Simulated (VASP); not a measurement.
# CuPt (R-3m) in VASP: settings compared, part 2 of 2

VASP 6.6.1. The steps go on from the part before.

## (4) Single point, LDA

run.py

```python
from ase.calculators.vasp import Vasp
from ase.dft.bandgap import bandgap
from ase.spacegroup import crystal

atoms = crystal(
    ['Pt', 'Cu'],
    basis=[[0.6666666667, 0.3333333333, 0.8333333333], [0.0, 0.0, 0.0]],
    spacegroup=166,
    setting=1,
    cellpar=[2.72459394, 2.72459394, 12.73336497, 90.0, 90.0, 120.0],
    primitive_cell=True,
)
calc = Vasp(
    directory='calc',
    xc='lda',
    pp='LDA',
    setups='recommended',
    prec='Accurate',
    encut=520,
    ediff=1e-06,
    ismear=0,
    sigma=0.05,
    lreal=False,
    lasph=True,
    nelm=80,
    algo='Normal',
    isif=2,
    lwave=False,
    lcharg=True,
    lelf=True,
    lvhar=True,
    kpts=[11, 11, 11],
    gamma=True,
)
atoms.calc = calc

print('energy (eV):', atoms.get_potential_energy())
print('free energy (eV):', atoms.get_potential_energy(force_consistent=True))
print('forces (eV/A):')
print(atoms.get_forces())
print('stress (eV/A^3, Voigt):', atoms.get_stress())
print('Fermi level (eV):', calc.get_fermi_level())
gap, top, bottom = bandgap(calc)
print('band gap (eV):', gap, 'from (spin, k, band)', top, 'to', bottom)
```

Potentials or basis: VASP PAW LDA potentials, release 64 (Pt, Cu).

On the command line:

```
$ python run.py
```

Log:

```text
energy (eV): -12.48550232
free energy (eV): -12.48609677
forces (eV/A):
[[-0.  0. -0.]
 [ 0. -0.  0.]]
stress (eV/A^3, Voigt): [ 0.05336482  0.05336482  0.05852927  0.         -0.          0.        ]
Fermi level (eV): 8.95681474
band gap (eV): 0.0 from (spin, k, band) (None, None, None) to (None, None, None)
```

OUTCAR:

```text
ENCUT = 520.000000
   EDIFF = 1.00e-06
   PREC = Accurate
   ISIF = 2
   ISMEAR = 0
   NELM = 80
   LASPH = .TRUE.
   LREAL = .FALSE.

 ion  position               nearest neighbor table
   1  0.500  0.500  0.500-   2 2.64   2 2.64   2 2.64   2 2.64   2 2.64   2 2.64
   2  0.000  0.000  0.000-   1 2.64   1 2.64   1 2.64   1 2.64   1 2.64   1 2.64

  LATTYP: Found a trigonal (rhomboedric) cell.
 ALAT       =     4.5265736352
 COS(alpha) =     0.8188516436

  Lattice vectors:

 A1 = (   1.3622969700,   0.7865225223,   4.2444549900)
 A2 = (  -1.3622969700,   0.7865225223,   4.2444549900)
 A3 = (  -0.0000000000,  -1.5730450447,   4.2444549900)

Analysis of symmetry for initial positions (statically):
=====================================================================
 Subroutine PRICEL returns:
 Original cell was already a primitive cell.

 Routine SETGRP: Setting up the symmetry group for a
 trigonal (rhombohedral) supercell.

 Subroutine GETGRP returns: Found 12 space group operations
 (whereof 12 operations were pure point group operations)
 out of a pool of 12 trial point group operations.

The static configuration has the point symmetry D_3d.

Analysis of symmetry for dynamics (positions and initial velocities):
=====================================================================
 Subroutine PRICEL returns:
 Original cell was already a primitive cell.

 Routine SETGRP: Setting up the symmetry group for a
 trigonal (rhombohedral) supercell.

 Subroutine GETGRP returns: Found 12 space group operations
 (whereof 12 operations were pure point group operations)
 out of a pool of 12 trial point group operations.

The dynamic configuration has the point symmetry D_3d.

 Subroutine INISYM returns: Found 12 space group operations
 (whereof 12 operations are pure point group operations),
 and found     1 'primitive' translations

----------------------------------------------------------------------------------------

                                     Primitive cell

  volume of cell :      27.2870

  direct lattice vectors                    reciprocal lattice vectors
     1.362296970  0.786522522  4.244454990     0.367027169  0.211903235  0.078533836
    -1.362296970  0.786522522  4.244454990    -0.367027169  0.211903235  0.078533836
    -0.000000000 -1.573045045  4.244454990     0.000000000 -0.423806469  0.078533836

  length of vectors
     4.526573635  4.526573635  4.526573635     0.431021446  0.431021446  0.431021446

  position of ions in fractional coordinates (direct lattice)
     0.500000000  0.500000000  0.500000000
     0.000000000  0.000000000  0.000000000

  ion indices of the primitive-cell ions
[... 90 lines left out ...]
   ISMEAR =     0;   SIGMA  =   0.05  broadening in eV -4-tet -1-fermi 0-gaus
   EFERMI_NEDOS =   21; number of points for ismear=-14 and -15
   IALGO  =     38    algorithm
   IMIX   =      4    mixing-type and parameters
     AMIX     =   0.40;   BMIX     =  1.00
     AMIX_MAG =   1.60;   BMIX_MAG =  1.00
  volume/ion in A,a.u.               =      13.64        92.07
  Fermi-wavevector in a.u.,A,eV,Ry     =   1.500246  2.835054 30.623161  2.250739
  Thomas-Fermi vector in A             =   2.611771
   LORBIT       =      0    0 simple, 1 ext, 2 COOP (PROOUT), +10 PAW based schemes
   GGA     = CA    functional components
   LHFCALC =     F    Hartree Fock is set to
   AEXX    =    0.0000 exact exchange contribution
   IVDW    =     0    specifies the selected vdW correction
   LEPSILON=     F    determine dielectric tensor
   LRPA    =     F    only Hartree local field effects (RPA)
 non-spin polarized calculation
 Gauss-broadening in eV      SIGMA  =   0.05
  energy-cutoff  :      520.00
  volume of cell :       27.29
 maximum number of plane-waves:       746
 NGX is ok and might be reduce to    36
   NGX = 17   NGY = 17   NGZ = 17

 number of electron      21.0000001 magnetization

 Free energy of the ion-electron system (eV)
  ---------------------------------------------------
  ext. energy  EPLUGINS =         0.00000000
  ---------------------------------------------------
  free energy    TOTEN  =       -12.48609677 eV

  energy without entropy =      -12.48490788  energy(sigma->0) =      -12.48550232

 E-fermi :   8.9568     XC(G=0): -13.3185

 val. band max:        8.9554694228   @ k =  -0.0909   0.2727   0.0909
 cond. band min:       8.9667061388   @ k =   0.2727   0.2727   0.1818
 fundamental gap:      0.0112367160
 Fermi energy:         8.9568147357

 k-point     1 :       0.0000    0.0000    0.0000
  band No.  band energies     occupation
      1      -0.5487      2.00000
      2       2.9052      2.00000
      3       5.4458      2.00000
      4       5.4458      2.00000
      5       6.2500      2.00000
      6       6.2500      2.00000
      7       6.4462      2.00000
      8       7.3073      2.00000
      9       7.3073      2.00000
     10       8.7589      2.00000
     11       8.7589      2.00000
     12       9.0330      0.03114
     13      14.9875      0.00000
     14      24.5072      0.00000
[... 377 lines left out ...]
      1       2.3745      2.00000
      2       4.3681      2.00000
      3       4.7107      2.00000
      4       4.7220      2.00000
      5       6.0708      2.00000
      6       6.1925      2.00000
      7       6.8884      2.00000
      8       6.9543      2.00000
      9       7.0909      2.00000
     10       8.1600      2.00000
     11       8.9830      0.45914
     12      14.9372      0.00000
     13      15.6305      0.00000
     14      19.3917      0.00000

 [... further k-points ...]

------------------------ aborting loop because EDIFF is reached ----------------------------------------

  FORCE on cell =-STRESS in cart. coord.  units (eV):
  Direction    XX          YY          ZZ          XY          YZ          ZX
  --------------------------------------------------------------------------------------
  -------------------------------------------------------------------------------------
  Total       -1.4561663     -1.4561663     -1.5970886     -0.0000000      0.0000000      0.0000000
  in kB      -85.4998647    -85.4998647    -93.7742218     -0.0000000      0.0000000      0.0000000
  external PRESSURE =     -88.2579837 kB  Pullay stress =       0.0000000 kB

 VOLUME and BASIS-vectors are now :
 -----------------------------------------------------------------------------
  energy-cutoff  :      520.00
  volume of cell :       27.29
      direct lattice vectors                 reciprocal lattice vectors
     1.362296970  0.786522522  4.244454990     0.367027169  0.211903235  0.078533836
    -1.362296970  0.786522522  4.244454990    -0.367027169  0.211903235  0.078533836
    -0.000000000 -1.573045045  4.244454990     0.000000000 -0.423806469  0.078533836

 POSITION                                       TOTAL-FORCE (eV/Angst)
 -----------------------------------------------------------------------------------
     -0.00000      0.00000      6.36668        -0.000000      0.000000     -0.000000
      0.00000      0.00000      0.00000         0.000000     -0.000000      0.000000
 -----------------------------------------------------------------------------------
    total drift:                                0.000000     -0.000000     -0.000000

  FREE ENERGIE OF THE ION-ELECTRON SYSTEM (eV)
  ---------------------------------------------------
  free  energy   TOTEN  =       -12.4860967665 eV

  energy  without entropy=      -12.4849078826  energy(sigma->0) =      -12.48550232
```

INCAR:

```text
ENCUT = 520.000000
SIGMA = 0.050000
EDIFF = 1.00e-06
ALGO = Normal
PREC = Accurate
ISIF = 2
ISMEAR = 0
NELM = 80
LASPH = .TRUE.
LCHARG = .TRUE.
LELF = .TRUE.
LVHAR = .TRUE.
LWAVE = .FALSE.
LREAL = .FALSE.
```

Run time: 88 s. Hardware: 1 thread of AMD EPYC 9R45 (Zen 5), shared host; peak memory 0.19 GiB.

Results:

```yaml
Free_energy: -12.4861 eV
Pressure: -8.8 GPa
Band_gap_on_the_k_mesh: none (metal or under the smearing width)
```

Stress tensor (GPa, compression positive):
```
-8.55  0.00  0.00
 0.00 -8.55  0.00
 0.00  0.00 -9.38
```
